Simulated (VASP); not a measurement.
# Which magnetic order does MnAs take?, part 2 of 3

Is MnAs a ferromagnet or an antiferromagnet at this level? The start is a cell from a database of measured crystal structures.

VASP 6.6.1, plane waves and PAW; the level of theory is named at each step.

Still holding for the runs below: The magnetic state follows from one typed start and may not be the lowest.

So far, largest spin moment in the PAW sphere (μB): step 2 (magnetic order, 4 atoms, start order ferro, PBE, from parallel moments) 3.18; step 3 (magnetic order, 4 atoms, start order antiferro, PBE, from moments of both signs) 3.03.

The database entry behind the starting cell differs from later determinations by our own check (0.1 to 0.3 % short, probably kX units), so it need not match the best structure at ambient conditions.

**4. Magnetic order, 8 atoms, start order antiferro q=(0,1/2,0)**

Level of this step: PBE, spin-polarised, from moments of both signs; plane waves and PAW (Mn_pv, As) (VASP).

System of this step: MnAs. It takes space group P6_3/mmc (No. 194, hexagonal). Conventional cell: a = 3.710 Å, b = 3.710 Å, c = 5.691 Å, α = 90.00°, β = 90.00°, γ = 120.00°. Nearest to Mn lie 6 As at 2.57 Å and 2 Mn at 2.85 Å. Nearest to As lie 6 Mn at 2.57 Å. Farther neighbours are not listed.

INCAR reads:

```
SYSTEM = MnAs
PREC = Accurate
ENCUT = 350
EDIFF = 1E-06
NELM = 150
ISMEAR = -1
SIGMA = 0.05
LREAL = .FALSE.
ALGO = Normal
GGA = PE
NBANDS = 50
ISPIN = 2
MAGMOM = 3.5 -3.5 3.5 -3.5 0 0 0 0
LASPH = .TRUE.
LMAXMIX = 4
LORBIT = 11
LWAVE = .FALSE.
LCHARG = .FALSE.
KPAR = 4
AMIX = 0.2
BMIX = 1E-04
AMIX_MAG = 0.8
BMIX_MAG = 1E-04
```

POSCAR reads:

```
MnAs
1.0
    3.7100000000      0.0000000000      0.0000000000
   -3.7100000000      6.4259084960      0.0000000000
    0.0000000000      0.0000000000      5.6910000000
Mn As
4 4
Direct
    0.0000000000      0.0000000000      0.0000000000
    0.0000000000      0.5000000000      0.0000000000
    0.0000000000      0.0000000000      0.5000000000
    0.0000000000      0.5000000000      0.5000000000
    0.3333333333      0.3333333334      0.2500000000
    0.3333333333      0.8333333333      0.2500000000
    0.6666666667      0.1666666666      0.7500000000
    0.6666666667      0.6666666666      0.7500000000
```

KPOINTS reads:

```
Automatic mesh
0
Gamma
14 7 8
0 0 0
```

The projector-augmented-wave data sets are Mn_pv and As (PBE family, release 64).

On the command line:

```console
mpirun -np 4 vasp_std
```

The program printed:

```text
[banner, memory and clock lines left out]
running    4 mpi-ranks, on    1 nodes
[...]
LDA part: xc-table for (Slater+PW92), standard interpolation
 POSCAR, INCAR and KPOINTS ok, starting setup
[...]
entering main loop
       N       E                     dE             d eps       ncg     rms          rms(c)
DAV:   1     0.656447626067E+03    0.65645E+03   -0.31514E+04 37120   0.119E+03
DAV:   2    -0.518782242134E+01   -0.66164E+03   -0.63114E+03 33358   0.383E+02
DAV:   3    -0.595470478203E+02   -0.54359E+02   -0.51908E+02 38864   0.117E+02
DAV:   4    -0.615659244628E+02   -0.20189E+01   -0.20031E+01 35636   0.199E+01
[...]
DAV:  13    -0.562079472658E+02   -0.45394E-04   -0.16514E-04 33980   0.664E-02    0.425E-02
DAV:  14    -0.562079435746E+02    0.36912E-05   -0.22928E-05 34322   0.217E-02    0.259E-02
DAV:  15    -0.562079426962E+02    0.87833E-06   -0.86235E-06 32786   0.152E-02
   1 F= -.56207943E+02 E0= -.56183903E+02  d E =-.480799E-01  mag=    -0.0000
```

Run time: 2.7 min. Hardware: 4 MPI ranks of Intel Xeon Platinum 8488C (Sapphire Rapids), shared host; peak memory 3.3 GiB.

OUTCAR, selected parts (step 4):

```text
  Total       -4.8796796     -4.2355107     -5.3017457      0.0000000      0.0000000      0.0000000
  in kB      -57.6241927    -50.0171953    -62.6083767      0.0000000      0.0000000      0.0000000
  external PRESSURE =     -56.7499216 kB  Pullay stress =       0.0000000 kB

 POSITION                                       TOTAL-FORCE (eV/Angst)
 -----------------------------------------------------------------------------------
      0.00000      0.00000      0.00000        -0.000000     -0.000000      0.000000
     -1.85500      3.21295      0.00000         0.000000     -0.000000      0.000000
      0.00000      0.00000      2.84550        -0.000000     -0.000000      0.000000
     -1.85500      3.21295      2.84550         0.000000     -0.000000      0.000000
     -0.00000      2.14197      1.42275        -0.000000      0.054644      0.000000
     -1.85500      5.35492      1.42275        -0.000000      0.054644      0.000000
      1.85500      1.07098      4.26825         0.000000     -0.054644     -0.000000
      0.00000      4.28394      4.26825         0.000000     -0.054644     -0.000000
 -----------------------------------------------------------------------------------
    total drift:                               -0.000000      0.000000      0.000000

  FREE ENERGIE OF THE ION-ELECTRON SYSTEM (eV)
  ---------------------------------------------------
  free  energy   TOTEN  =       -56.2079426962 eV

  energy  without entropy=      -56.1598627520  energy(sigma->0) =      -56.18390272

 magnetization (x)
# of ion       s       p       d       tot
------------------------------------------
    1        0.018   0.020   2.987   3.025
    2       -0.018  -0.020  -2.987  -3.025
    3        0.018   0.020   2.987   3.025
    4       -0.018  -0.020  -2.987  -3.025
    5       -0.004   0.030  -0.002   0.023
    6        0.004  -0.030   0.002  -0.023
    7        0.004  -0.030   0.002  -0.023
    8       -0.004   0.030  -0.002   0.023
--------------------------------------------------
tot          0.000   0.000  -0.000  -0.000

[... 3 further parts left out ...]
[key lines of the parts left out:]
E-fermi :   6.6767
```

The largest moment at the end is 3.02 μB, and the moments of the cell sum to 0.00 μB.

**5. Magnetic order, 8 atoms, start order antiferro q=(0,0,1/2)**

INCAR is that of step 4.

POSCAR reads:

```
MnAs
1.0
    3.7100000000      0.0000000000      0.0000000000
   -1.8550000000      3.2129542480      0.0000000000
    0.0000000000      0.0000000000     11.3820000000
Mn As
4 4
Direct
    0.0000000000      0.0000000000      0.0000000000
    0.0000000000      0.0000000000      0.5000000000
    0.0000000000      0.0000000000      0.2500000000
    0.0000000000      0.0000000000      0.7500000000
    0.3333333333      0.6666666667      0.1250000000
    0.3333333333      0.6666666667      0.6250000000
    0.6666666667      0.3333333333      0.3750000000
    0.6666666667      0.3333333333      0.8750000000
```

KPOINTS reads:

```
Automatic mesh
0
Gamma
14 14 4
0 0 0
```

On the command line:

```console
mpirun -np 4 vasp_std
```

The program printed:

```text
[... set-up lines as in an earlier step ...]
 entering main loop
       N       E                     dE             d eps       ncg     rms          rms(c)
DAV:   1     0.655747823790E+03    0.65575E+03   -0.31569E+04 16720   0.119E+03
DAV:   2    -0.610754873229E+01   -0.66186E+03   -0.63133E+03 15028   0.383E+02
DAV:   3    -0.599697381317E+02   -0.53862E+02   -0.51472E+02 17420   0.116E+02
DAV:   4    -0.619282827627E+02   -0.19585E+01   -0.19418E+01 16270   0.198E+01
[...]
DAV:  14    -0.564204605275E+02    0.32286E-05   -0.47727E-05 15930   0.363E-02    0.187E-02
DAV:  15    -0.564204573409E+02    0.31866E-05   -0.49279E-06 13798   0.117E-02    0.584E-03
DAV:  16    -0.564204572687E+02    0.72212E-07   -0.82160E-07  7762   0.700E-03
   1 F= -.56420457E+02 E0= -.56400244E+02  d E =-.404259E-01  mag=    -0.0000
```

Run time: 78 s. Hardware: 4 MPI ranks; peak memory 1.9 GiB; 5.1 min of CPU time.

OUTCAR, selected parts (step 5):

```text
  Total       -4.2131375     -4.2131375     -4.5550521      0.0000000     -0.0000000      0.0000000
  in kB      -49.7529902    -49.7529902    -53.7906630      0.0000000     -0.0000000      0.0000000
  external PRESSURE =     -51.0988811 kB  Pullay stress =       0.0000000 kB

 POSITION                                       TOTAL-FORCE (eV/Angst)
 -----------------------------------------------------------------------------------
      0.00000      0.00000      0.00000        -0.000000      0.000000     -0.235197
      0.00000      0.00000      5.69100        -0.000000      0.000000     -0.235197
      0.00000      0.00000      2.84550        -0.000000      0.000000      0.235197
      0.00000      0.00000      8.53650        -0.000000      0.000000      0.235197
     -0.00000      2.14197      1.42275         0.000000     -0.000000     -0.000000
     -0.00000      2.14197      7.11375         0.000000     -0.000000     -0.000000
      1.85500      1.07098      4.26825         0.000000     -0.000000     -0.000000
      1.85500      1.07098      9.95925         0.000000     -0.000000     -0.000000
 -----------------------------------------------------------------------------------
    total drift:                                0.000000     -0.000000      0.000000

  FREE ENERGIE OF THE ION-ELECTRON SYSTEM (eV)
  ---------------------------------------------------
  free  energy   TOTEN  =       -56.4204572687 eV

  energy  without entropy=      -56.3800313516  energy(sigma->0) =      -56.40024431

 magnetization (x)
# of ion       s       p       d       tot
------------------------------------------
    1        0.035   0.030   3.044   3.109
    2       -0.035  -0.030  -3.044  -3.109
    3        0.035   0.030   3.044   3.109
    4       -0.035  -0.030  -3.044  -3.109
    5        0.006  -0.130   0.007  -0.117
    6       -0.006   0.130  -0.007   0.117
    7        0.000   0.000   0.000   0.000
    8        0.000   0.000   0.000   0.000
--------------------------------------------------
tot         -0.000  -0.000   0.000  -0.000

[... 3 further parts left out ...]
[key lines of the parts left out:]
E-fermi :   6.7793
```

Spin moment in the PAW sphere by atom:

```
atom  spin moment in the PAW sphere (μB)
 Mn1                                3.11
 Mn2                               -3.11
 Mn3                                3.11
 Mn4                               -3.11
 As5                               -0.12
 As6                                0.12
 As7                                0.00
 As8                                0.00
```

The largest moment at the end is 3.11 μB, and the moments of the cell sum to 0.00 μB.

**6. Magnetic order, 8 atoms, start order antiferro q=(0,1/2,0) (run 2)**

Changes to INCAR since step 5:

```diff
@@ -12,3 +12,3 @@
 ISPIN = 2
-MAGMOM = 3.5 -3.5 3.5 -3.5 0 0 0 0
+MAGMOM = 3.5 -3.5 -3.5 3.5 0 0 0 0
 LASPH = .TRUE.
```

POSCAR reads:

```
MnAs
1.0
    3.7100000000      0.0000000000      0.0000000000
   -3.7100000000      6.4259084960      0.0000000000
    0.0000000000      0.0000000000      5.6910000000
Mn As
4 4
Direct
    0.0000000000      0.0000000000      0.0000000000
    0.0000000000      0.5000000000      0.0000000000
    0.0000000000      0.0000000000      0.5000000000
    0.0000000000      0.5000000000      0.5000000000
    0.3333333333      0.3333333334      0.2500000000
    0.3333333333      0.8333333333      0.2500000000
    0.6666666667      0.1666666666      0.7500000000
    0.6666666667      0.6666666666      0.7500000000
```

KPOINTS reads:

```
Automatic mesh
0
Gamma
14 7 8
0 0 0
```

On the command line:

```console
mpirun -np 4 vasp_std
```

The program printed:

```text
[... set-up lines as in an earlier step ...]
 entering main loop
       N       E                     dE             d eps       ncg     rms          rms(c)
DAV:   1     0.655927725936E+03    0.65593E+03   -0.31515E+04 37176   0.119E+03
DAV:   2    -0.496255716079E+01   -0.66089E+03   -0.63084E+03 33288   0.383E+02
DAV:   3    -0.596493645289E+02   -0.54687E+02   -0.52143E+02 39278   0.116E+02
DAV:   4    -0.616929605809E+02   -0.20436E+01   -0.20269E+01 35486   0.199E+01
[...]
DAV:  13    -0.561101571420E+02   -0.43016E-05   -0.12135E-04 34106   0.693E-02    0.348E-02
DAV:  14    -0.561101587682E+02   -0.16262E-05   -0.22915E-05 35564   0.248E-02    0.197E-02
DAV:  15    -0.561101593620E+02   -0.59381E-06   -0.51624E-06 30448   0.117E-02
   1 F= -.56110159E+02 E0= -.56085284E+02  d E =-.497515E-01  mag=     0.0000
```

Elapsed: 2.8 min, on 4 MPI ranks; peak memory 3.3 GiB.

Parts of OUTCAR (step 6):

```text
  Total       -1.8208789     -2.9361755     -2.2451967      0.0000000      0.0000000      0.0000000
  in kB      -21.5027801    -34.6733304    -26.5135538      0.0000000      0.0000000      0.0000000
  external PRESSURE =     -27.5632215 kB  Pullay stress =       0.0000000 kB

 POSITION                                       TOTAL-FORCE (eV/Angst)
 -----------------------------------------------------------------------------------
      0.00000      0.00000      0.00000         0.000000     -0.000000      0.000000
     -1.85500      3.21295      0.00000         0.000000     -0.000000      0.000000
      0.00000      0.00000      2.84550         0.000000     -0.000000      0.000000
     -1.85500      3.21295      2.84550        -0.000000     -0.000000      0.000000
     -0.00000      2.14197      1.42275         0.000000     -0.190920      0.000000
     -1.85500      5.35492      1.42275         0.000000     -0.190920      0.000000
      1.85500      1.07098      4.26825        -0.000000      0.190920      0.000000
      0.00000      4.28394      4.26825        -0.000000      0.190920     -0.000000
 -----------------------------------------------------------------------------------
    total drift:                               -0.000000      0.000000      0.000000

  FREE ENERGIE OF THE ION-ELECTRON SYSTEM (eV)
  ---------------------------------------------------
  free  energy   TOTEN  =       -56.1101593620 eV

  energy  without entropy=      -56.0604078934  energy(sigma->0) =      -56.08528363

 magnetization (x)
# of ion       s       p       d       tot
------------------------------------------
    1        0.028   0.026   3.109   3.162
    2       -0.028  -0.026  -3.109  -3.162
    3       -0.028  -0.026  -3.109  -3.162
    4        0.028   0.026   3.109   3.162
    5        0.000   0.000   0.000   0.000
    6        0.000   0.000   0.000   0.000
    7        0.000   0.000   0.000   0.000
    8        0.000   0.000   0.000   0.000
--------------------------------------------------
tot          0.000   0.000  -0.000  -0.000

[... 2 parts as in an earlier step ...]

[... 1 further part left out ...]
[key lines of the parts left out:]
E-fermi :   6.7991
```

The largest moment at the end is 3.16 μB, and the moments of the cell sum to 0.00 μB.

**7. Magnetic order, 8 atoms, start order antiferro q=(0,1/2,1/2)**

Changes to INCAR since step 6:

```diff
@@ -12,3 +12,3 @@
 ISPIN = 2
-MAGMOM = 3.5 -3.5 -3.5 3.5 0 0 0 0
+MAGMOM = 3.5 -3.5 3.5 -3.5 0 0 0 0
 LASPH = .TRUE.
```

POSCAR reads:

```
MnAs
1.0
    3.7100000000      0.0000000000      0.0000000000
   -3.7100000000      6.4259084960      0.0000000000
   -1.8550000000      3.2129542480      5.6910000000
Mn As
4 4
Direct
    0.0000000000      0.0000000000      0.0000000000
    0.0000000000      0.5000000000      0.0000000000
    0.0000000000      0.7500000000      0.5000000000
    0.0000000000      0.2500000000      0.5000000000
    0.3333333333      0.2083333333      0.2500000000
    0.3333333333      0.7083333333      0.2500000000
    0.6666666667      0.7916666666      0.7500000000
    0.6666666667      0.2916666666      0.7500000000
```

KPOINTS reads:

```
Automatic mesh
0
Gamma
16 8 16
0 0 0
```

On the command line:

```console
mpirun -np 4 vasp_std
```

The program printed:

```text
[... set-up lines as in an earlier step ...]
 entering main loop
       N       E                     dE             d eps       ncg     rms          rms(c)
DAV:   1     0.658188343731E+03    0.65819E+03   -0.31510E+04 77048   0.119E+03
DAV:   2    -0.536482853851E+01   -0.66355E+03   -0.63339E+03 69310   0.384E+02
DAV:   3    -0.596643971554E+02   -0.54300E+02   -0.51855E+02 80562   0.117E+02
DAV:   4    -0.616621724137E+02   -0.19978E+01   -0.19826E+01 74158   0.200E+01
[...]
DAV:  13    -0.561211785802E+02   -0.56428E-05   -0.11454E-04 70242   0.611E-02    0.378E-02
DAV:  14    -0.561211762051E+02    0.23751E-05   -0.30665E-05 73746   0.261E-02    0.209E-02
DAV:  15    -0.561211761596E+02    0.45491E-07   -0.60470E-06 63848   0.117E-02
   1 F= -.56121176E+02 E0= -.56098685E+02  d E =-.449832E-01  mag=    -0.0000
```

Wall time 7.6 min (4 MPI ranks); peak memory 6 GiB; 30 min of CPU time.

Parts of OUTCAR (step 7):

```text
  Total       -3.1419842     -3.2817389     -3.2529842      0.0000000      0.0000000      0.0000000
  in kB      -37.1037282    -38.7540924    -38.4145284      0.0000000      0.0000000      0.0000000
  external PRESSURE =     -38.0907830 kB  Pullay stress =       0.0000000 kB

 POSITION                                       TOTAL-FORCE (eV/Angst)
 -----------------------------------------------------------------------------------
      0.00000      0.00000      0.00000         0.000000     -0.108140     -0.040998
     -1.85500      3.21295      0.00000         0.000000     -0.108140     -0.040998
     -3.71000      6.42591      2.84550         0.000000     -0.108140      0.040998
     -1.85500      3.21295      2.84550        -0.000000     -0.108140      0.040998
      0.00000      2.14197      1.42275        -0.000000      0.061137     -0.000000
     -1.85500      5.35492      1.42275        -0.000000      0.061137      0.000000
     -1.85500      7.49689      4.26825         0.000000      0.155142     -0.000000
      0.00000      4.28394      4.26825        -0.000000      0.155142     -0.000000
 -----------------------------------------------------------------------------------
    total drift:                               -0.000001     -0.000089      0.000000

  FREE ENERGIE OF THE ION-ELECTRON SYSTEM (eV)
  ---------------------------------------------------
  free  energy   TOTEN  =       -56.1211761596 eV

  energy  without entropy=      -56.0761929419  energy(sigma->0) =      -56.09868455

 magnetization (x)
# of ion       s       p       d       tot
------------------------------------------
    1        0.022   0.022   3.074   3.118
    2       -0.022  -0.022  -3.074  -3.118
    3        0.022   0.022   3.074   3.118
    4       -0.022  -0.022  -3.074  -3.118
    5       -0.001   0.038  -0.002   0.035
    6        0.001  -0.038   0.002  -0.035
    7        0.000   0.000   0.000   0.000
    8        0.000   0.000   0.000   0.000
--------------------------------------------------
tot          0.000   0.000  -0.000  -0.000

[... 3 further parts left out ...]
[key lines of the parts left out:]
E-fermi :   6.7571
```

The largest moment at the end is 3.12 μB, and the moments of the cell sum to 0.00 μB.

(Part 2 of 3 ends here.)

[Lines on the potential files, build, host, timing and source positions are cut from VASP's logs without a mark.]

[Logs are printed without paths, hosts, clocks, repeated set-up lines and the standing remarks that a program may print on its own settings, such as how far it seeks lower states.]

[Hosts, paths, dates, database ids (printed as entryN), source tags and the programs' standing remarks are cut or masked in the printed files.]

[Runs that stopped without an error message from VASP are left out.]

[In band tables of VASP the shares of atoms and orbitals are scaled to a sum of 1 inside the atoms' spheres.]
